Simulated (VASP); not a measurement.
# MnSO4 (MnSO4 (Cmcm)) (Cmcm) in VASP: relaxation of the atoms with PBEsol+U

Aim: the relaxation of the atoms of MnSO4 (MnSO4 (Cmcm)) with PBEsol+U.

Everything below comes from runs of VASP 6.6.1. Logs are shortened: lines on timing, memory, paths and dates and some standing lists are left out, and cuts for length are marked.

## (1) The cell of the first run

It takes space group Cmcm (No. 63, orthorhombic). Conventional cell: a = 5.280 Å, b = 8.120 Å, c = 6.848 Å, α = 90.00°, β = 90.00°, γ = 90.00°. Mn (site symmetry 2/m) has 6 O at 2.11 to 2.24 Å within 2.8 Å. S (site symmetry m2m) has 4 O at 1.47 to 1.51 Å within 2.0 Å. O (site symmetry m) has 1 S at 1.51 Å within 2.0 Å. O (site symmetry m) has 1 S at 1.47 Å within 2.0 Å.

## (2) Relaxation of the atoms, PBEsol+U, collinear spin, antiferromagnetic start

INCAR reads:

```
PREC = Accurate
ENCUT = 520
EDIFF = 1E-6
ISMEAR = -1
SIGMA = 0.01
LREAL = Auto
LASPH = True
NELM = 150
ALGO = Normal
ISIF = 2
LWAVE = False
LCHARG = False
ISPIN = 2
MAGMOM = 5 5 5 5 -5 -5 -5 -5 0 0 0 0 0 0 0 0 0 0 0 0 0 0 0 0 0 0 0 0 0 0 0 0 0 0 0 0 0 0 0 0 0 0 0 0 0 0 0 0
LORBIT = 11
NUPDOWN = 0.0
LMAXMIX = 4
LDAU = True
LDAUTYPE = 2
LDAUL = 2 -1 -1
LDAUU = 4 0 0
LDAUJ = 0 0 0
LDAUPRINT = 1
GGA = PS
IBRION = 2
NSW = 100
EDIFFG = -0.015
NCORE = 4
```

KPOINTS reads:

```
regular mesh
0
Gamma
  1 1 1
```

POSCAR reads:

```
MnSO4
1.0
    0.0000000000      8.1201231861      6.8478951580
    5.2798431181     -0.0000001421      6.8478953272
    5.2798431181      8.1201233282     -0.0000001692
Mn S O
8 8 32
Direct
    0.0000000000      0.0000000000      0.0000000000
    0.0000000000      0.0000000000      0.5000000000
    0.5000000000      0.5000000000      0.0000000000
    0.5000000000      0.5000000000      0.5000000000
    0.2500000000      0.2500000000      0.2500000000
    0.2500000000      0.2500000000      0.7500000000
    0.7500000000      0.7500000000      0.2500000000
    0.7500000000      0.7500000000      0.7500000000
    0.0511202253      0.6988797759      0.3011202241
    0.0511202253      0.6988797759      0.8011202241
    0.5511202253      0.1988797759      0.3011202241
    0.5511202253      0.1988797759      0.8011202241
    0.4488797747      0.8011202241      0.1988797759
    0.4488797747      0.8011202241      0.6988797759
    0.9488797747      0.3011202241      0.1988797759
    0.9488797747      0.3011202241      0.6988797759
    0.0102008378      0.2397991526      0.0286626351
    0.0102008378      0.2397991526      0.5286626351
    0.5102008378      0.7397991526      0.0286626351
    0.5102008378      0.7397991526      0.5286626351
    0.4897991622      0.2602008474      0.4713373649
    0.4897991622      0.2602008474      0.9713373649
    0.9897991622      0.7602008474      0.4713373649
    0.9897991622      0.7602008474      0.9713373649
    0.2213373746      0.5286626351      0.2397991526
    0.2213373746      0.5286626351      0.7397991526
    0.7213373746      0.0286626351      0.2397991526
    0.7213373746      0.0286626351      0.7397991526
    0.2786626254      0.9713373649      0.2602008474
    0.2786626254      0.9713373649      0.7602008474
    0.7786626254      0.4713373649      0.2602008474
    0.7786626254      0.4713373649      0.7602008474
    0.0881231906      0.3416733826      0.1583266174
    0.0881231906      0.3416733826      0.6583266174
    0.5881231906      0.8416733826      0.1583266174
    0.5881231906      0.8416733826      0.6583266174
    0.0916733815      0.8381231723      0.1618768277
    0.0916733815      0.8381231723      0.6618768277
    0.5916733815      0.3381231723      0.1618768277
    0.5916733815      0.3381231723      0.6618768277
    0.4118768094      0.1583266174      0.3416733826
    0.4118768094      0.1583266174      0.8416733826
    0.9118768094      0.6583266174      0.3416733826
    0.9118768094      0.6583266174      0.8416733826
    0.4083266185      0.6618768277      0.3381231723
    0.4083266185      0.6618768277      0.8381231723
    0.9083266185      0.1618768277      0.3381231723
    0.9083266185      0.1618768277      0.8381231723
```

Potentials or basis: VASP PAW PBE potentials, release 64 (Mn_pv, S, O).

Command:

```console
$ cat potpaw_PBE.64/Mn_pv/POTCAR potpaw_PBE.64/S/POTCAR potpaw_PBE.64/O/POTCAR > POTCAR
$ mpirun -np 4 vasp_gam > vasp.out
```

OUTCAR:

```text
PREC = Accurate
   ENCUT = 520
   EDIFF = 1E-6
   ISMEAR = -1
   LREAL = Auto
   LASPH = True
   NELM = 150
   ISIF = 2
   ISPIN = 2
   LORBIT = 11
   NUPDOWN = 0.0
   GGA = PS
   IBRION = 2
   NSW = 100
   EDIFFG = -0.015

 ion  position               nearest neighbor table
   1  0.000  0.000  0.000-  37 2.11  48 2.11  27 2.24  30 2.24  17 2.24  24 2.24
   2  0.000  0.000  0.500-  38 2.11  47 2.11  28 2.24  29 2.24  18 2.24  23 2.24
   3  0.500  0.500  0.000-  39 2.11  46 2.11  25 2.24  32 2.24  19 2.24  22 2.24
   4  0.500  0.500  0.500-  40 2.11  45 2.11  26 2.24  31 2.24  20 2.24  21 2.24
   5  0.250  0.250  0.250-  33 2.11  41 2.11  18 2.24  22 2.24  25 2.24  29 2.24
   6  0.250  0.250  0.750-  34 2.11  42 2.11  17 2.24  21 2.24  26 2.24  30 2.24
   7  0.750  0.750  0.250-  35 2.11  43 2.11  20 2.24  24 2.24  27 2.24  31 2.24
   8  0.750  0.750  0.750-  36 2.11  44 2.11  19 2.24  23 2.24  28 2.24  32 2.24
   9  0.051  0.699  0.301-  37 1.47  43 1.47  23 1.51  25 1.51
  10  0.051  0.699  0.801-  38 1.47  44 1.47  24 1.51  26 1.51
  11  0.551  0.199  0.301-  39 1.47  41 1.47  21 1.51  27 1.51
  12  0.551  0.199  0.801-  40 1.47  42 1.47  22 1.51  28 1.51
  13  0.449  0.801  0.199-  45 1.47  35 1.47  19 1.51  29 1.51
  14  0.449  0.801  0.699-  46 1.47  36 1.47  20 1.51  30 1.51
  15  0.949  0.301  0.199-  47 1.47  33 1.47  17 1.51  31 1.51
  16  0.949  0.301  0.699-  48 1.47  34 1.47  18 1.51  32 1.51
  17  0.010  0.240  0.029-  15 1.51   1 2.24   6 2.24
[... 17 lines left out ...]
  35  0.588  0.842  0.158-  13 1.47   7 2.11
  36  0.588  0.842  0.658-  14 1.47   8 2.11
  37  0.092  0.838  0.162-   9 1.47   1 2.11
  38  0.092  0.838  0.662-  10 1.47   2 2.11
[... 8 lines left out ...]
  47  0.908  0.162  0.338-  15 1.47   2 2.11
  48  0.908  0.162  0.838-  16 1.47   1 2.11

  LATTYP: Found a face centered orthorhombic cell.
 ALAT       =    10.5596862362
 B/A-ratio  =     1.2969884093
 C/A-ratio  =     1.5379478417

  Lattice vectors:

 A1 = (   0.0000000000,   8.1201234703,  -6.8478954964)
 A2 = (   5.2798431181,   8.1201233282,  -0.0000001692)
 A3 = (   5.2798431181,   0.0000001421,  -6.8478953272)

Analysis of symmetry for initial positions (statically):
=====================================================================
 Subroutine PRICEL returns following result:

  LATTYP: Found a base centered orthorhombic cell.
 ALAT       =     5.2798431181
 B/A-ratio  =     1.5379478417
 C/A-ratio  =     1.2969884093
[... 12 lines left out ...]
 Subroutine GETGRP returns: Found  8 space group operations
 (whereof  4 operations were pure point group operations)
 out of a pool of  8 trial point group operations.

The static configuration has the point symmetry C_2h.
 The point group associated with its full space group is D_2h.

Analysis of symmetry for dynamics (positions and initial velocities):
=====================================================================
 Subroutine PRICEL returns following result:

  LATTYP: Found a base centered orthorhombic cell.
 ALAT       =     5.2798431181
 B/A-ratio  =     1.5379478417
 C/A-ratio  =     1.2969884093
[... 12 lines left out ...]
 Subroutine GETGRP returns: Found  8 space group operations
 (whereof  4 operations were pure point group operations)
 out of a pool of  8 trial point group operations.

The dynamic configuration has the point symmetry C_2h.
 The point group associated with its full space group is D_2h.

Analysis of structural, dynamic, and magnetic symmetry:
=====================================================================
 Subroutine PRICEL returns following result:

  LATTYP: Found a base centered orthorhombic cell.
 ALAT       =     5.2798431181
 B/A-ratio  =     1.5379478417
 C/A-ratio  =     1.2969884093
[... 12 lines left out ...]
 Subroutine GETGRP returns: Found  8 space group operations
 (whereof  4 operations were pure point group operations)
 out of a pool of  8 trial point group operations.

The overall configuration has the point symmetry C_2h.
 The point group associated with its full space group is D_2h.

 Subroutine INISYM returns: Found  8 space group operations
 (whereof  4 operations are pure point group operations),
 and found     4 'primitive' translations

----------------------------------------------------------------------------------------

                                     Primitive cell

  volume of cell :     146.7948

  direct lattice vectors                    reciprocal lattice vectors
     2.639921559 -4.060061664  0.000000085     0.189399567 -0.123150839 -0.000000003
     2.639921559  4.060061664 -0.000000085     0.189399567  0.123150839  0.000000003
[... 97 lines left out ...]
   EFERMI_NEDOS =   21; number of points for ismear=-14 and -15
   IALGO  =     38    algorithm
   IMIX   =      4    mixing-type and parameters
     AMIX     =   0.40;   BMIX     =  1.00
     AMIX_MAG =   1.60;   BMIX_MAG =  1.00
  volume/ion in A,a.u.               =      12.23        82.55
  Fermi-wavevector in a.u.,A,eV,Ry     =   1.369843  2.588628 25.530914  1.876469
  Thomas-Fermi vector in A             =   2.495682
   LORBIT       =     11    0 simple, 1 ext, 2 COOP (PROOUT), +10 PAW based schemes
 LDA+U is selected, type is set to LDAUTYPE =  2
   angular momentum for each species LDAUL =     2   -1   -1
   U (eV)           for each species LDAUU =   4.0  0.0  0.0
   J (eV)           for each species LDAUJ =   0.0  0.0  0.0
   GGA     = PS    functional components
   LHFCALC =     F    Hartree Fock is set to
   AEXX    =    0.0000 exact exchange contribution
   IVDW    =     0    specifies the selected vdW correction
   LEPSILON=     F    determine dielectric tensor
   LRPA    =     F    only Hartree local field effects (RPA)
 conjugate gradient relaxation of ions
 spin polarized calculation
  energy-cutoff  :      520.00
  volume of cell :      587.18
 maximum number of plane-waves:      7875
 NGX is ok and might be reduce to    70
   NGX = 39   NGY = 33   NGZ = 35

--------------------------------------- Ionic step        1  -------------------------------------------

 number of electron     343.9999933 magnetization      -0.0000000

 number of electron     343.9999938 magnetization       0.0000000

 Free energy of the ion-electron system (eV)
  ---------------------------------------------------
  ext. energy  EPLUGINS =         0.00000000
  ---------------------------------------------------
  free energy    TOTEN  =      -342.39282980 eV

  energy without entropy =     -342.39282980  energy(sigma->0) =     -342.39282980

------------------------ aborting loop because EDIFF is reached ----------------------------------------

  FORCE on cell =-STRESS in cart. coord.  units (eV):
  Direction    XX          YY          ZZ          XY          YZ          ZX
  --------------------------------------------------------------------------------------
  -------------------------------------------------------------------------------------
  Total       -3.4483941     -5.1286867     -6.3961080      0.0000000      0.0000002      0.0000000
  in kB       -9.4092873    -13.9941331    -17.4524185      0.0000000      0.0000007      0.0000000
  external PRESSURE =     -13.6186129 kB  Pullay stress =       0.0000000 kB
[... 227 lines left out ...]
  FREE ENERGIE OF THE ION-ELECTRON SYSTEM (eV)
  ---------------------------------------------------
  free  energy   TOTEN  =      -342.3966422479 eV

  energy  without entropy=     -342.3966422479  energy(sigma->0) =     -342.39664225

[... ionic steps 4 to 8 ...]

--------------------------------------- Ionic step        9  -------------------------------------------

 number of electron     343.9999933 magnetization       0.0000000

------------------------ aborting loop because EDIFF is reached ----------------------------------------
[... 423 lines left out ...]
--------------------------------------- Ionic step       11  -------------------------------------------

 number of electron     343.9999937 magnetization       0.0000000

 Free energy of the ion-electron system (eV)
  ---------------------------------------------------
  ext. energy  EPLUGINS =         0.00000000
  ---------------------------------------------------
  free energy    TOTEN  =      -342.40249580 eV

  energy without entropy =     -342.40249580  energy(sigma->0) =     -342.40249580

 E-fermi :   2.6372     XC(G=0): -10.0879

 val. band max:        2.3187152702   @ k =   0.0000   0.0000   0.0000
 cond. band min:       6.7327965163   @ k =   0.0000   0.0000   0.0000
 fundamental gap:      4.4140812461
 Fermi energy:         2.6371684841

 spin component 1

 k-point     1 :       0.0000    0.0000    0.0000
  band No.  band energies     occupation
      1     -46.0822      1.00000
      2     -46.0822      1.00000
      3     -46.0822      1.00000
      4     -46.0822      1.00000
      5     -46.0745      1.00000
      6     -46.0745      1.00000
[... 176 lines left out ...]
    183       7.8638      0.00000
    184       7.8638      0.00000
 Fermi energy:         2.6371684841

 spin component 2

 k-point     1 :       0.0000    0.0000    0.0000
  band No.  band energies     occupation
      1     -46.0822      1.00000
      2     -46.0822      1.00000
      3     -46.0822      1.00000
      4     -46.0822      1.00000
      5     -46.0745      1.00000
      6     -46.0744      1.00000
[... 176 lines left out ...]
    183       7.8638      0.00000
    184       7.8638      0.00000
 [bands above 184 left out]

------------------------ aborting loop because EDIFF is reached ----------------------------------------

  FORCE on cell =-STRESS in cart. coord.  units (eV):
  Direction    XX          YY          ZZ          XY          YZ          ZX
  --------------------------------------------------------------------------------------
  -------------------------------------------------------------------------------------
  Total       -2.5014412     -2.0249900     -3.4093856      0.0000000      0.0000001      0.0000000
  in kB       -6.8254318     -5.5253872     -9.3028485      0.0000000      0.0000003      0.0000000
  external PRESSURE =      -7.2178892 kB  Pullay stress =       0.0000000 kB
[... 63 lines left out ...]
  FREE ENERGIE OF THE ION-ELECTRON SYSTEM (eV)
  ---------------------------------------------------
  free  energy   TOTEN  =      -342.4024957962 eV

  energy  without entropy=     -342.4024957962  energy(sigma->0) =     -342.40249580

 reached required accuracy - stopping structural energy minimisation

 total charge

# of ion       s       p       d       tot
------------------------------------------
    1        0.166   6.148   4.924  11.238
    2        0.166   6.148   4.924  11.238
    3        0.166   6.148   4.924  11.238
    4        0.166   6.148   4.924  11.238
    5        0.166   6.148   4.924  11.238
    6        0.166   6.148   4.924  11.238
[... 40 lines left out ...]
   47        1.575   3.591   0.000   5.166
   48        1.575   3.591   0.000   5.166
--------------------------------------------------
tot         61.351 181.978  39.389 282.718

 magnetization (x)

# of ion       s       p       d       tot
------------------------------------------
    1        0.022   0.020   4.607   4.649
    2        0.022   0.020   4.607   4.649
    3        0.022   0.020   4.607   4.649
    4        0.022   0.020   4.607   4.649
    5       -0.022  -0.020  -4.607  -4.649
    6       -0.022  -0.020  -4.607  -4.649
[... 40 lines left out ...]
   47        0.003   0.004   0.000   0.007
   48        0.003   0.004   0.000   0.007
--------------------------------------------------
tot         -0.000   0.000  -0.000  -0.000
```

Run time: 7 min. Hardware: 4 MPI ranks of AMD EPYC 9R45 (Zen 5), shared host; peak memory 0.35 GiB.

What came out:

- Free energy: -342.4025 eV
- Energy gained by relaxing: 0.2 meV/atom
- Ionic steps: 11
- Pressure after relaxing: -0.7 GPa
- Largest force after relaxing: 0.011 eV/Å
- Net moment: 0.00 μB per cell
- Site moments: Mn +4.65, -4.65; S +0.00; O +0.00, -0.01, +0.01 μB
- Valence electrons inside the program's atomic spheres: Mn 11.24; S 3.49; O 5.14, 5.17

Forces on the atoms (eV/Å):
```
Mn   0.000  0.000  0.000
Mn   0.000  0.000  0.000
Mn   0.000  0.000  0.000
Mn   0.000  0.000  0.000
Mn   0.000  0.000  0.000
Mn   0.000  0.000  0.000
Mn   0.000  0.000  0.000
Mn   0.000  0.000  0.000
S    0.000 -0.011  0.000
S    0.000 -0.011  0.000
S    0.000 -0.011  0.000
S    0.000 -0.011  0.000
S    0.000  0.011  0.000
S    0.000  0.011  0.000
S    0.000  0.011  0.000
S    0.000  0.011  0.000
O   -0.009 -0.003  0.000
O   -0.009 -0.003  0.000
O   -0.009 -0.003  0.000
O   -0.009 -0.003  0.000
O    0.009  0.003  0.000
O    0.009  0.003  0.000
O    0.009  0.003  0.000
O    0.009  0.003  0.000
O   -0.009  0.003  0.000
O   -0.009  0.003  0.000
O   -0.009  0.003  0.000
O   -0.009  0.003  0.000
O    0.009 -0.003  0.000
O    0.009 -0.003  0.000
O    0.009 -0.003  0.000
O    0.009 -0.003  0.000
O    0.000 -0.001  0.000
O    0.000 -0.001  0.000
O    0.000 -0.001  0.000
O    0.000 -0.001  0.000
O    0.000  0.001  0.000
O    0.000  0.001  0.000
O    0.000  0.001  0.000
O    0.000  0.001  0.000
O    0.000  0.001  0.000
O    0.000  0.001  0.000
O    0.000  0.001  0.000
O    0.000  0.001  0.000
O    0.000 -0.001  0.000
O    0.000 -0.001  0.000
O    0.000 -0.001  0.000
O    0.000 -0.001  0.000
```

Stress tensor (GPa, compression positive):
```
-0.68  0.00  0.00
 0.00 -0.55  0.00
 0.00  0.00 -0.93
```

The path:
```tsv
step	energy change (eV)	largest force (eV/Å)	pressure (GPa)
1	0.0000	0.1386	-1.36
2	0.0072	0.2853	-0.42
3	-0.0038	0.0567	-1.01
4	-0.0039	0.1526	-0.87
5	-0.0047	0.0514	-0.93
6	-0.0060	0.0386	-0.93
7	-0.0063	0.0385	-0.92
8	-0.0077	0.0275	-0.88
9	-0.0092	0.0184	-0.80
10	-0.0090	0.0293	-0.63
11	-0.0097	0.0111	-0.72
```

Final structure:
```
Mn S O
1.0
     0.00000    8.12012    6.84790
     5.27984    0.00000    6.84790
     5.27984    8.12012    0.00000
Mn S O
8 8 32
Direct
  0.00000 0.00000 0.00000
  0.00000 0.00000 0.50000
  0.50000 0.50000 0.00000
  0.50000 0.50000 0.50000
  0.25000 0.25000 0.25000
  0.25000 0.25000 0.75000
  0.75000 0.75000 0.25000
  0.75000 0.75000 0.75000
  0.05053 0.69947 0.30053
  0.05053 0.69947 0.80053
  0.55053 0.19947 0.30053
  0.55053 0.19947 0.80053
  0.44947 0.80053 0.19947
  0.44947 0.80053 0.69947
  0.94947 0.30053 0.19947
  0.94947 0.30053 0.69947
  0.01100 0.23900 0.02950
  0.01100 0.23900 0.52950
  0.51100 0.73900 0.02950
  0.51100 0.73900 0.52950
  0.48900 0.26100 0.47050
  0.48900 0.26100 0.97050
  0.98900 0.76100 0.47050
  0.98900 0.76100 0.97050
  0.22050 0.52950 0.23900
  0.22050 0.52950 0.73900
  0.72050 0.02950 0.23900
  0.72050 0.02950 0.73900
  0.27950 0.97050 0.26100
  0.27950 0.97050 0.76100
  0.77950 0.47050 0.26100
  0.77950 0.47050 0.76100
  0.08849 0.34076 0.15924
  0.08849 0.34076 0.65924
  0.58849 0.84076 0.15924
  0.58849 0.84076 0.65924
  0.09076 0.83849 0.16151
  0.09076 0.83849 0.66151
  0.59076 0.33849 0.16151
  0.59076 0.33849 0.66151
  0.41151 0.15924 0.34076
  0.41151 0.15924 0.84076
  0.91151 0.65924 0.34076
  0.91151 0.65924 0.84076
  0.40924 0.66151 0.33849
  0.40924 0.66151 0.83849
  0.90924 0.16151 0.33849
  0.90924 0.16151 0.83849
```

Eigenvalues of the final occupation matrices:
| site | spin | trace | eigenvalues |
| --- | --- | --- | --- |
| site 1 d | 1 | 4.78 | 0.94 0.94 0.95 0.97 0.98 |
| site 1 d | 2 | 0.16 | 0.01 0.01 0.02 0.05 0.07 |
| site 2 d | 1 | 4.78 | 0.94 0.94 0.95 0.97 0.98 |
| site 2 d | 2 | 0.16 | 0.01 0.01 0.02 0.05 0.07 |
| site 3 d | 1 | 4.78 | 0.94 0.94 0.95 0.97 0.98 |
| site 3 d | 2 | 0.16 | 0.01 0.01 0.02 0.05 0.07 |
| site 4 d | 1 | 4.78 | 0.94 0.94 0.95 0.97 0.98 |
| site 4 d | 2 | 0.16 | 0.01 0.01 0.02 0.05 0.07 |
| site 5 d | 1 | 0.16 | 0.01 0.01 0.02 0.05 0.07 |
| site 5 d | 2 | 4.78 | 0.94 0.94 0.95 0.97 0.98 |
| site 6 d | 1 | 0.16 | 0.01 0.01 0.02 0.05 0.07 |
| site 6 d | 2 | 4.78 | 0.94 0.94 0.95 0.97 0.98 |

Caveat: the k points lie up to 0.85 Å⁻¹ apart; the PAW data sets were made with another functional, which shifts forces and pressure a little; the total moment is fixed, so each spin has its own Fermi level. The state reached can hang on the start; a lower one may exist.
